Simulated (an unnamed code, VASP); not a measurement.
# Cross-check of IF between VASP and the unnamed code

Aim: how closely do two programs agree when they are given the same cell, functional and k mesh? The cell is taken from a series of runs on this material, whose earlier steps may have relaxed, scaled, displaced or heated it; both programs get it as it stands.

Method: plane waves, with VASP 6.6.1 beside it; PBE and LDA, in the unnamed code.

**1. Starting point**

Symmetry: Cmcm, No. 63, orthorhombic system. Conventional cell: a = 8.302 Å, b = 4.864 Å, c = 7.691 Å, α = 90.00°, β = 90.00°, γ = 90.00°. I has 2 F at 2.18 Å nearest. F has 2 I at 2.18 Å nearest. As first built, before any earlier steps moved the atoms or strained the cell (in the runner's words): all Br replaced by I and Cl replaced by F in the Cmc2_1 structure of BrCl. Farther neighbours and most contacts between anions are not listed. That group holds within 0.01 Å; judged at 0.001 Å it is Cmc2_1 (No. 36).

Structure file:

```cif
data_structure
_symmetry_space_group_name_H-M 'P 1'
_symmetry_Int_Tables_number 1
_cell_length_a 4.8112
_cell_length_b 4.8112
_cell_length_c 7.6907
_cell_angle_alpha 90.000
_cell_angle_beta 90.000
_cell_angle_gamma 60.728
_cell_volume 155.29
loop_
_atom_site_label
_atom_site_type_symbol
_atom_site_fract_x
_atom_site_fract_y
_atom_site_fract_z
_atom_site_occupancy
I1 I 0.00009 0.99991 0.12493 1
I2 I 0.99991 0.00009 0.62493 1
F3 F 0.21037 0.78963 0.87507 1
F4 F 0.78963 0.21037 0.37507 1
```

**2. VASP: single point, PBE, pair 1**

A single point takes one fixed geometry, so differences don't come from the geometry; what else differs is listed under the comparison.

Lines of VASP's logs that name or quote its potential files are left out.

INCAR reads:

```
SYSTEM = IF
PREC = Accurate
ENCUT = 520
EDIFF = 1E-06
NELM = 120
ISMEAR = 0
SIGMA = 0.01
LREAL = .FALSE.
ALGO = Normal
GGA = PE
NBANDS = 20
LORBIT = 11
LWAVE = .FALSE.
LCHARG = .FALSE.
ISIF = 2
LASPH = .TRUE.
GGA_COMPAT = .FALSE.
EFERMI = MIDGAP
KPAR = 2
```

POSCAR reads:

```
IF
1.0
    4.1512186847     -2.4320059486      0.0000000000
    4.1512186847      2.4320059486      0.0000000000
    0.0000000000      0.0000000000      7.6907052466
I F
2 2
Direct
    0.0000852279      0.9999147721      0.1249329769
    0.9999147721      0.0000852279      0.6249329769
    0.2103720689      0.7896279311      0.8750670231
    0.7896279311      0.2103720689      0.3750670231
```

KPOINTS reads:

```
Automatic mesh
0
Gamma
5 5 3
0 0 0
```

The projector-augmented-wave data sets are I and F (PBE family, release 64).

Run with:

```sh
> mpirun -np 2 vasp_std
```

Numbers of over 12 decimals in the logs are rounded to 6 here.

Log:

```text
[banner, memory and clock lines left out]
running    2 mpi-ranks, on    1 nodes
 distrk:  each k-point on    1 cores,    2 groups
 distr:  one band on    1 cores,    1 groups

 POSCAR found type information on POSCAR I F
 POSCAR found :  2 types and       4 ions
 LDA part: xc-table for (Slater+PW92), standard interpolation
 POSCAR, INCAR and KPOINTS ok, starting setup
 FFT: planning ... GRIDC
 FFT: planning ... GRID_SOFT
 FFT: planning ... GRID
 WAVECAR not read
 entering main loop
       N       E                     dE             d eps       ncg     rms          rms(c)
DAV:   1     0.202572967619E+03    0.20257E+03   -0.11673E+04   720   0.113E+03
DAV:   2     0.660043098428E+01   -0.19597E+03   -0.19210E+03  1016   0.241E+02
DAV:   3    -0.106977966157E+02   -0.17298E+02   -0.17236E+02   912   0.824E+01
DAV:   4    -0.109199710070E+02   -0.22217E+00   -0.22212E+00   956   0.104E+01
DAV:   5    -0.109214693670E+02   -0.14984E-02   -0.14982E-02   948   0.747E-01    0.108E+01
DAV:   6    -0.968683943552E+01    0.12346E+01   -0.41462E+00   800   0.170E+01    0.533E+00
DAV:   7    -0.958653730479E+01    0.10030E+00   -0.56333E-01   768   0.542E+00    0.530E+00
DAV:   8    -0.956224311402E+01    0.24294E-01   -0.64338E-02   808   0.187E+00    0.341E+00
DAV:   9    -0.955617620157E+01    0.60669E-02   -0.39355E-02   844   0.153E+00    0.746E-01
DAV:  10    -0.955585171986E+01    0.32448E-03   -0.50136E-03   800   0.577E-01    0.333E-01
DAV:  11    -0.955590703667E+01   -0.55317E-04   -0.25837E-04   840   0.109E-01    0.187E-01
DAV:  12    -0.955594361122E+01   -0.36575E-04   -0.41873E-05   812   0.443E-02    0.859E-02
DAV:  13    -0.955593818412E+01    0.54271E-05   -0.64088E-05   784   0.720E-02    0.794E-03
DAV:  14    -0.955593973147E+01   -0.15474E-05   -0.61942E-06   812   0.174E-02    0.144E-02
DAV:  15    -0.955594027225E+01   -0.54078E-06   -0.67262E-07   484   0.715E-03
   1 F= -.95559403E+01 E0= -.95559403E+01  d E =0.000000E+00
```

OUTCAR, selected parts (step 2):

```text
ion  position               nearest neighbor table
   1  0.000  1.000  0.125-   3 2.18   4 2.18
   2  1.000  0.000  0.625-   4 2.18   3 2.18
   3  0.210  0.790  0.875-   1 2.18   2 2.18
   4  0.790  0.210  0.375-   2 2.18   1 2.18

  LATTYP: Found a base centered orthorhombic cell.
 ALAT       =     4.8640118972
 B/A-ratio  =     1.7069114025
 C/A-ratio  =     1.5811444152

 Subroutine GETGRP returns: Found  4 space group operations
 (whereof  2 operations were pure point group operations)

The static configuration has the point symmetry C_1h.
 The point group associated with its full space group is C_2v.

 Found     18 irreducible k-points:

   k-points           NKPTS =     18   k-points in BZ     NKDIM =     18   number of bands    NBANDS=     20

   dimension x,y,z NGX =    36 NGY =   36 NGZ =   60
   dimension x,y,z NGXF=    72 NGYF=   72 NGZF=  120

   ENCUT  =  520.0 eV  38.22 Ry    6.18 a.u.   8.95  8.95 14.30*2*pi/ulx,y,z

   NELECT =      28.0000    total number of electrons

 k-points in reciprocal lattice and weights: Automatic mesh
   0.00000000  0.00000000  0.00000000       0.013
   0.20000000 -0.00000000  0.00000000       0.053
   0.40000000 -0.00000000  0.00000000       0.053
   0.20000000  0.20000000  0.00000000       0.027
   0.40000000  0.20000000  0.00000000       0.053
  -0.40000000  0.20000000  0.00000000       0.053
  -0.20000000  0.20000000  0.00000000       0.027
   0.40000000  0.40000000  0.00000000       0.027
  -0.40000000  0.40000000  0.00000000       0.027
[...]
0.40000000  0.40000000  0.33333333       0.053
  -0.40000000  0.40000000  0.33333333       0.053

 average (electrostatic) potential at core
       1 -96.7081       2 -96.7081       3 -80.8611       4 -80.8611

 E-fermi :  -0.5760

 k-point     1 :       0.0000    0.0000    0.0000
  band No.  band energies     occupation
    ...
     10      -4.9376      2.00000
     11      -1.7608      2.00000
     12      -1.3863      2.00000
     13      -1.2134      2.00000
     14      -1.0188      2.00000
     15      -0.1331      0.00000
     16       2.5954      0.00000
     17       4.1565      0.00000
     18       5.8635      0.00000
     19       7.5851      0.00000
    ...

 k-point     2 :       0.2000   -0.0000    0.0000
  band No.  band energies     occupation
    ...
     10      -4.9465      2.00000
     11      -1.8582      2.00000
     12      -1.5493      2.00000
     13      -1.3267      2.00000
     14      -1.1364      2.00000
     15      -0.1242      0.00000
     16       2.5552      0.00000
     17       4.7426      0.00000
     18       6.5831      0.00000
     19       6.6667      0.00000
    ...

 k-point     3 :       0.4000   -0.0000    0.0000
  band No.  band energies     occupation
    ...
     10      -4.9607      2.00000
     11      -2.1007      2.00000
     12      -1.8504      2.00000
     13      -1.4259      2.00000
     14      -1.2620      2.00000
     15       0.0003      0.00000
     16       2.5179      0.00000
     17       5.3397      0.00000
     18       6.1650      0.00000
     19       6.9259      0.00000
    ...

  Total       -0.0633255     -0.2896333     -0.6172614      0.0000000      0.0000000      0.0000000
  in kB       -0.6533605     -2.9882898     -6.3685901      0.0000000      0.0000000      0.0000000
  external PRESSURE =      -3.3367468 kB  Pullay stress =       0.0000000 kB

  energy-cutoff  :      520.00
  volume of cell :      155.29
      direct lattice vectors                 reciprocal lattice vectors
     4.151218685 -2.432005949  0.000000000     0.120446557 -0.205591602  0.000000000
     4.151218685  2.432005949  0.000000000     0.120446557  0.205591602  0.000000000
     0.000000000  0.000000000  7.690705247     0.000000000  0.000000000  0.130027087

 POSITION                                       TOTAL-FORCE (eV/Angst)
 -----------------------------------------------------------------------------------
      4.15122      2.43159      0.96082         0.000000      0.000951      0.002362
      4.15122     -2.43159      4.80618         0.000000     -0.000951      0.002362
      4.15122      1.40875      6.72988         0.000000      0.087540     -0.002362
      4.15122     -1.40875      2.88453         0.000000     -0.087540     -0.002362
 -----------------------------------------------------------------------------------
    total drift:                               -0.000000     -0.000000     -0.000034

  FREE ENERGIE OF THE ION-ELECTRON SYSTEM (eV)
  ---------------------------------------------------
  free  energy   TOTEN  =        -9.5559402723 eV

  energy  without entropy=       -9.5559402723  energy(sigma->0) =       -9.55594027

 total charge
# of ion       s       p       d       tot
------------------------------------------
    1        1.565   2.483   0.053   4.102
    2        1.565   2.483   0.053   4.102
    3        1.748   4.273   0.000   6.021
    4        1.748   4.273   0.000   6.021
--------------------------------------------------
tot          6.626  13.513   0.106  20.245

[... 3 further parts left out ...]
```

The run ends at a pressure of -0.33 GPa, with forces up to 0.088 eV/Å.

**3. The unnamed code: single point, PBE, pair 1**

The unnamed code runs on its default PAW (the set named soft_2) files.

The same cell, functional and mesh now go to the unnamed code, which takes its cutoff from its data sets.

input.yaml reads:

```yaml
crystal:
  lattice:
    - [4.1512186847, -2.4320059486, 0.0]
    - [4.1512186847, 2.4320059486, 0.0]
    - [0.0, 0.0, 7.6907052466]
  atoms:
    - { symbol: I, position: [1.0000852279, -8.52279e-05, 0.1249329769] }
    - { symbol: I, position: [-8.52279e-05, 1.0000852279, 0.6249329769] }
    - { symbol: F, position: [0.2103720689, 0.7896279311, 0.8750670231] }
    - { symbol: F, position: [0.7896279311, 0.2103720689, 0.3750670231] }
kpoints:
  mp_grid: { grid: [5, 5, 3] }
scf:
  occupations: { method: fixed }
hamiltonian:
  xc: pbe
  pseudopotentials: { kind: paw }
output:
  optics:
    e_range: [0, 25]
    de: 0.05
    sigma: 0.1
    nscf_kmesh: { grid: [7, 7, 4] }
    bands: auto
```

Run with:

```sh
> dft run input.yaml --threads 2 --pin off --max-ram 5120MiB --backend cpu --events-out ev --progress --plain --runs-dir out
```

Log:

```text
Engine: dft, aarch64-unknown-linux-gnu
Pseudopotentials: kind: paw
Pseudopotential: I, paw, valence charge 17, recommended cutoff 420 eV (normal), I.paw
Pseudopotential: F, paw, valence charge 7, recommended cutoff 420 eV (normal), F.paw
Functional definition: PBE
  parameter kappa = 0.804
  parameter beta = 0.066725
  exchange = pbe_x(kappa = kappa, mu = beta*pi^2/3)
  correlation = pbe_c(beta = beta)
Crystal: 4 atoms, lattice volume = 155.287 Å³
Basis set: ecut = 420 eV, 3009 PW (Γ)
Bands: 29, of which v1, the nominal top of the filled ones, is band 24 counted from 1 (23 counted from 0)
Symmetry: 4 space group operations
Space group: Cmc21 (ITA 36), of the structure as read, at distance tolerance 5.4e-5 Å
k-points: 18 of 75 (time reversal used)
Non-local potential: I, projectors of the file, l = 0: 2, l = 1: 2, l = 2: 2, l = 3: 2
Non-local potential: F, projectors of the file, l = 0: 2, l = 1: 2, l = 2: 1
PAW form: soft (Blöchl's): semilocal exchange-correlation on the pseudo side does not see the compensation charge
PAW one-centre angular grid: I, 590 points (default); XC on 64 Gauss nodes
PAW one-centre angular grid: F, 110 points (default); XC on 64 Gauss nodes
Initial density: superposition of atomic densities (neutral atoms: chi_scale 0, normalization atom), corrected by the library's trained network
Initial wavefunctions: pseudopotential atomic-orbital guess
Functional: x = pbe(κ = 0.804, μ = 0.219515), c = pbe(β = 0.066725)
SCF iter   1: F=—  HF=-16639.807731 eV  |F-HF|=—  |Δ(HF+E_count)|=         —  Δρ=3.77e-3  dr2=1.99e-2  ethr=1.77e-3  ⟨swp⟩=5.0  Hψ=2258  notcnv=0  defer=54
preconditioner: auto → Resta (q_TF=auto, 2.243 Å⁻¹)  ε∞=3.2  [insulator: Δε(μ)=0.934 eV  Ē_g=9.945 eV  n_scr=34 (ndim 8)  ℏωp=14.6 eV  f_vac=0.380  ε∞_Penn≈3.2]
SCF iter   2: F=—  HF=-16639.803317 eV  |F-HF|=—  |Δ(HF+E_count)|=   4.41e-3  Δρ=1.80e-3  dr2=5.36e-3  ethr=4.14e-5  ⟨swp⟩=2.9  Hψ=1127  notcnv=0  defer=54
SCF iter   3: F=—  HF=-16639.802598 eV  |F-HF|=—  |Δ(HF+E_count)|=   7.19e-4  Δρ=9.73e-4  dr2=9.36e-4  ethr=1.12e-5  ⟨swp⟩=3.0  Hψ=791  notcnv=0  defer=54
SCF iter   4: F=—  HF=-16639.802430 eV  |F-HF|=—  |Δ(HF+E_count)|=   1.67e-4  Δρ=2.44e-4  dr2=9.23e-5  ethr=1.95e-6  ⟨swp⟩=2.0  Hψ=792  notcnv=0  defer=54
SCF iter   5: F=—  HF=-16639.802447 eV  |F-HF|=—  |Δ(HF+E_count)|=   1.67e-5  Δρ=1.06e-4  dr2=1.76e-5  ethr=1.92e-7  ⟨swp⟩=2.0  Hψ=695  notcnv=0  defer=54
SCF iter   6: F=—  HF=-16639.802457 eV  |F-HF|=—  |Δ(HF+E_count)|=   9.48e-6  Δρ=2.38e-5  dr2=1.45e-6  ethr=3.67e-8  ⟨swp⟩=2.0  Hψ=731  notcnv=0  defer=54
SCF iter   7: F=—  HF=-16639.802463 eV  |F-HF|=—  |Δ(HF+E_count)|=   6.76e-6  Δρ=3.92e-6  dr2=3.95e-8  ethr=3.01e-9  ⟨swp⟩=2.0  Hψ=727  notcnv=0  defer=54
SCF iter   8: F=—  HF=-16639.802463 eV  |F-HF|=—  |Δ(HF+E_count)|=   6.00e-8  Δρ=6.41e-7  dr2=9.35e-10  ethr=8.22e-11  ⟨swp⟩=2.0  Hψ=733  notcnv=0  defer=54
SCF iter   9: F=—  HF=-16639.802463 eV  |F-HF|=—  |Δ(HF+E_count)|=   1.30e-9  Δρ=1.42e-7  dr2=5.26e-11  ethr=1.95e-12  ⟨swp⟩=2.0  Hψ=748  notcnv=0  defer=54
SCF iter  10: F=-16639.802463 eV  HF=-16639.802463 eV  |F-HF|=3.64e-12  |Δ(HF+E_count)|=  8.37e-11  Δρ=3.72e-8  dr2=2.28e-12  ethr=1.00e-12  ⟨swp⟩=12.0  Hψ=2289  notcnv=0
SCF 1 converged in 10 iterations: F = -16639.802463 eV  dr2 = 2.28e-12
  greatest PAW one-centre occupation: 0.999 electrons in one spin orbital (limit 2), on the I atom at site 0 (counted from 0), in its partial waves of l = 2
NSCF: frozen V_eff on 48 k-points
NSCF: frozen V_eff on 1 k-points
[...]
output.optics: what the bands over the 124 summed would add to eps1, eps2 and the energy-loss function is held between a lower and an upper bound (5 Lanczos steps). eps1, eps2 and their loss function (loss_summed_bands) are given on every row as the summed bands alone make them. Along an axis, on a row where the two bounds hold the loss function to about 1 % of the greater of itself and 0.5 % of |1/eps|, its cell (loss_completed) is given, with the completed eps1 and eps2 that it is formed of (a cell that is left empty reads nan in the table and null in the record). The two bounds hold it so along every axis on all 501 rows up to 25.000 eV. [rest of the remark cut]
SCF converged after 10 iterations
Free energy (F): -16639.802463 eV
Harris-Foulkes:  -16639.802463 eV  (|F-HF|=3.64e-12)
Internal energy: -16639.802463 eV  (E = F + TS)
E sigma→0 (E₀):  -16639.802463 eV
Fermi energy:    0.595668 eV
--- Per-component energies (eV) ---
  E_band       = -1068.090216
  E_kinetic    = 785.994043
  E_local      = -6762.132371  (includes V_loc(G=0)·N_el)
  E_nonlocal   = -39.233400
  E_hartree    = 3179.409670
  E_xc         = -413.415906
  E_vxc        = -458.247350  (∫ρ·V_xc dr)
  E_paw        = -10026.449312  (= ΣΔE_a)
  E_vpaw       = -953.294480  (= ΣTr[D̂ρ^β])
  E_aug_tail   = 0.004044  (compensation charges beyond the density's cutoff)
  E_ewald      = -3363.979231
  E_smearing   = -0.000000  (= −TS)
  E_closure    = 0.000000  (closes the sum)
  Σ components = -16639.802463   (vs F -16639.802463, Δ=0.00e0)
--- Band table (eV; the first three rows and the last of 18) ---
  k-point 0: bands = [... 20 lower, -0.1444, 0.2354, 0.4069, 0.5957, 1.4708, 4.1870, 5.7652, 7.4832, ... 1 higher]
  k-point 1: bands = [... 20 lower, -0.0119, 0.2469, 0.3318, 0.5115, 2.1868, 3.4949, 6.2382, 7.0278, ... 1 higher]
  k-point 2: bands = [... 20 lower, -0.2432, 0.0714, 0.2936, 0.4774, 1.4794, 4.1469, 6.3533, 8.2070, ... 1 higher]
  k-point 17: bands = [... 20 lower, -0.3256, -0.1441, -0.1101, 0.0743, 2.2845, 3.5157, 8.1715, 8.1934, ... 1 higher]
```

The job ended after 6.2 min (2 threads of Arm Neoverse V2, shared host).

**4. Comparison**

Known differences besides the potentials themselves: fixed occupations in the unnamed code, narrow Gaussian smearing in VASP; the data sets hold 48 valence electrons in the unnamed code (on its default PAW (the set named soft_2) files) and 28 in VASP; the cutoff is 420 eV in the unnamed code and 520 eV in VASP. Total energies have different zeros and are not compared.

Compared:

```csv
quantity,unnamed code,VASP,difference
gap on the k mesh (eV),0.875,0.886,-0.011
```

A gap on the mesh is an upper bound, since the band edges may lie between its points.

**5. VASP: single point, PBE, pair 2**

A single point takes one fixed geometry, so differences don't come from the geometry; what else differs is listed under the comparison. The cell compared in this pair holds 152.23 Å³, against 155.29 Å³ for the pair before.

INCAR is that of step 2.

Edit POSCAR of step 2 so:

```diff
@@ -2,4 +2,4 @@
 1.0
-    4.1512186847     -2.4320059486      0.0000000000
-    4.1512186847      2.4320059486      0.0000000000
+    4.1101175096     -2.4079266818      0.0000000000
+    4.1101175096      2.4079266818      0.0000000000
     0.0000000000      0.0000000000      7.6907052466
```

KPOINTS reads:

```
Automatic mesh
0
Gamma
6 6 3
0 0 0
```

Run with:

```sh
> mpirun -np 2 vasp_std
```

Log:

```text
[... set-up lines as in an earlier step ...]
 entering main loop
       N       E                     dE             d eps       ncg     rms          rms(c)
DAV:   1     0.201677509091E+03    0.20168E+03   -0.11687E+04  1040   0.113E+03
DAV:   2     0.640299634485E+01   -0.19527E+03   -0.19140E+03  1456   0.244E+02
DAV:   3    -0.106958689599E+02   -0.17099E+02   -0.17036E+02  1316   0.822E+01
DAV:   4    -0.109130478425E+02   -0.21718E+00   -0.21713E+00  1416   0.103E+01
[...]
DAV:  13    -0.955702853520E+01    0.56407E-05   -0.64921E-05  1132   0.725E-02    0.830E-03
DAV:  14    -0.955703005285E+01   -0.15176E-05   -0.62831E-06  1140   0.175E-02    0.150E-02
DAV:  15    -0.955703056916E+01   -0.51632E-06   -0.62908E-07   684   0.686E-03
   1 F= -.95570306E+01 E0= -.95570306E+01  d E =0.000000E+00
```

From OUTCAR (step 5):

```text
  Total       -0.0369272     -0.1685810     -0.3101584      0.0000000      0.0000000      0.0000000
  in kB       -0.3886543     -1.7742935     -3.2643783      0.0000000      0.0000000      0.0000000
  external PRESSURE =      -1.8091087 kB  Pullay stress =       0.0000000 kB

 POSITION                                       TOTAL-FORCE (eV/Angst)
 -----------------------------------------------------------------------------------
      4.11012      2.40752      0.96082         0.000000      0.001080      0.002602
      4.11012     -2.40752      4.80618         0.000000     -0.001080      0.002602
      4.11012      1.39481      6.72988         0.000000      0.037955     -0.002602
      4.11012     -1.39481      2.88453         0.000000     -0.037955     -0.002602
 -----------------------------------------------------------------------------------
    total drift:                               -0.000000     -0.000000     -0.000002

  FREE ENERGIE OF THE ION-ELECTRON SYSTEM (eV)
  ---------------------------------------------------
  free  energy   TOTEN  =        -9.5570305692 eV

  energy  without entropy=       -9.5570305692  energy(sigma->0) =       -9.55703057

[... 3 further parts left out ...]
[key lines of the parts left out:]
E-fermi :  -0.4401
```

The run ends at a pressure of -0.18 GPa, with forces up to 0.038 eV/Å.

**6. The unnamed code: single point, PBE, pair 2**

The same cell, functional and mesh now go to the unnamed code, which takes its cutoff from its data sets.

The cell is taken from a series of runs on this material, whose earlier steps may have relaxed, scaled, displaced or heated it; both programs get it as it stands.

Edit input.yaml of step 3 so:

```diff
@@ -2,4 +2,4 @@
   lattice:
-    - [4.1512186847, -2.4320059486, 0.0]
-    - [4.1512186847, 2.4320059486, 0.0]
+    - [4.1101175096, -2.4079266818, 0.0]
+    - [4.1101175096, 2.4079266818, 0.0]
     - [0.0, 0.0, 7.6907052466]
@@ -11,3 +11,3 @@
 kpoints:
-  mp_grid: { grid: [5, 5, 3] }
+  mp_grid: { grid: [6, 6, 3] }
 scf:
@@ -22,2 +22,3 @@
     sigma: 0.1
+    scissors: 0.5
     nscf_kmesh: { grid: [7, 7, 4] }
```

Run with:

```sh
> dft run input.yaml --threads 2 --pin off --max-ram 5120MiB --backend cpu --events-out ev --progress --plain --runs-dir out
```

Log:

```text
[...]
Crystal: 4 atoms, lattice volume = 152.228 Å³
Basis set: ecut = 420 eV, 2929 PW (Γ)
Bands: 29, of which v1, the nominal top of the filled ones, is band 24 counted from 1 (23 counted from 0)
Symmetry: 4 space group operations
[...]
k-points: 26 of 108 (time reversal used)
[...]
--- Band table (eV; the first three rows and the last of 26) ---
  k-point 0: bands = [... 20 lower, 0.0259, 0.4083, 0.5664, 0.7756, 1.6278, 4.3855, 5.9330, 7.6367, ... 1 higher]
  k-point 1: bands = [... 20 lower, 0.1540, 0.4082, 0.5065, 0.6897, 2.3577, 3.6838, 6.4111, 7.1974, ... 1 higher]
  k-point 2: bands = [... 20 lower, -0.0453, 0.2821, 0.4727, 0.6802, 1.6269, 4.3517, 6.3773, 8.1928, ... 1 higher]
  k-point 25: bands = [... 20 lower, -0.2797, -0.0432, 0.0761, 0.3188, 2.4902, 3.7356, 7.8760, 8.2652, ... 1 higher]
[key lines of the parts left out:]
SCF converged after 10 iterations
Free energy (F): -16639.802926 eV
Fermi energy:    0.775648 eV
```

The job ended after 6.3 min (2 threads of Arm Neoverse V2, shared host).

**7. Side by side**

What differs besides the data sets and the points named for the pairs above, as far as they apply: the data sets hold 48 valence electrons in the unnamed code (on its default PAW (the set named soft_2) files) and 28 in VASP. Total energies have different zeros and are not compared.

Both answers:

```csv
quantity,unnamed code,VASP,difference
gap on the k mesh (eV),0.851,0.862,-0.011
```

A gap on the mesh is an upper bound, since the band edges may lie between its points.

(Continued in part 2 of 2.)

[Lines on the potential files, build, host, timing and source positions are cut from VASP's logs without a mark.]

[Logs are printed without paths, hosts, clocks, repeated set-up lines and the standing remarks that a program may print on its own settings, such as how far it seeks lower states.]

[Hosts, paths, dates, database ids (printed as entryN), source tags and the programs' standing remarks are cut or masked in the printed files.]

[VASP runs that did not converge can be left out without a line of their own.]
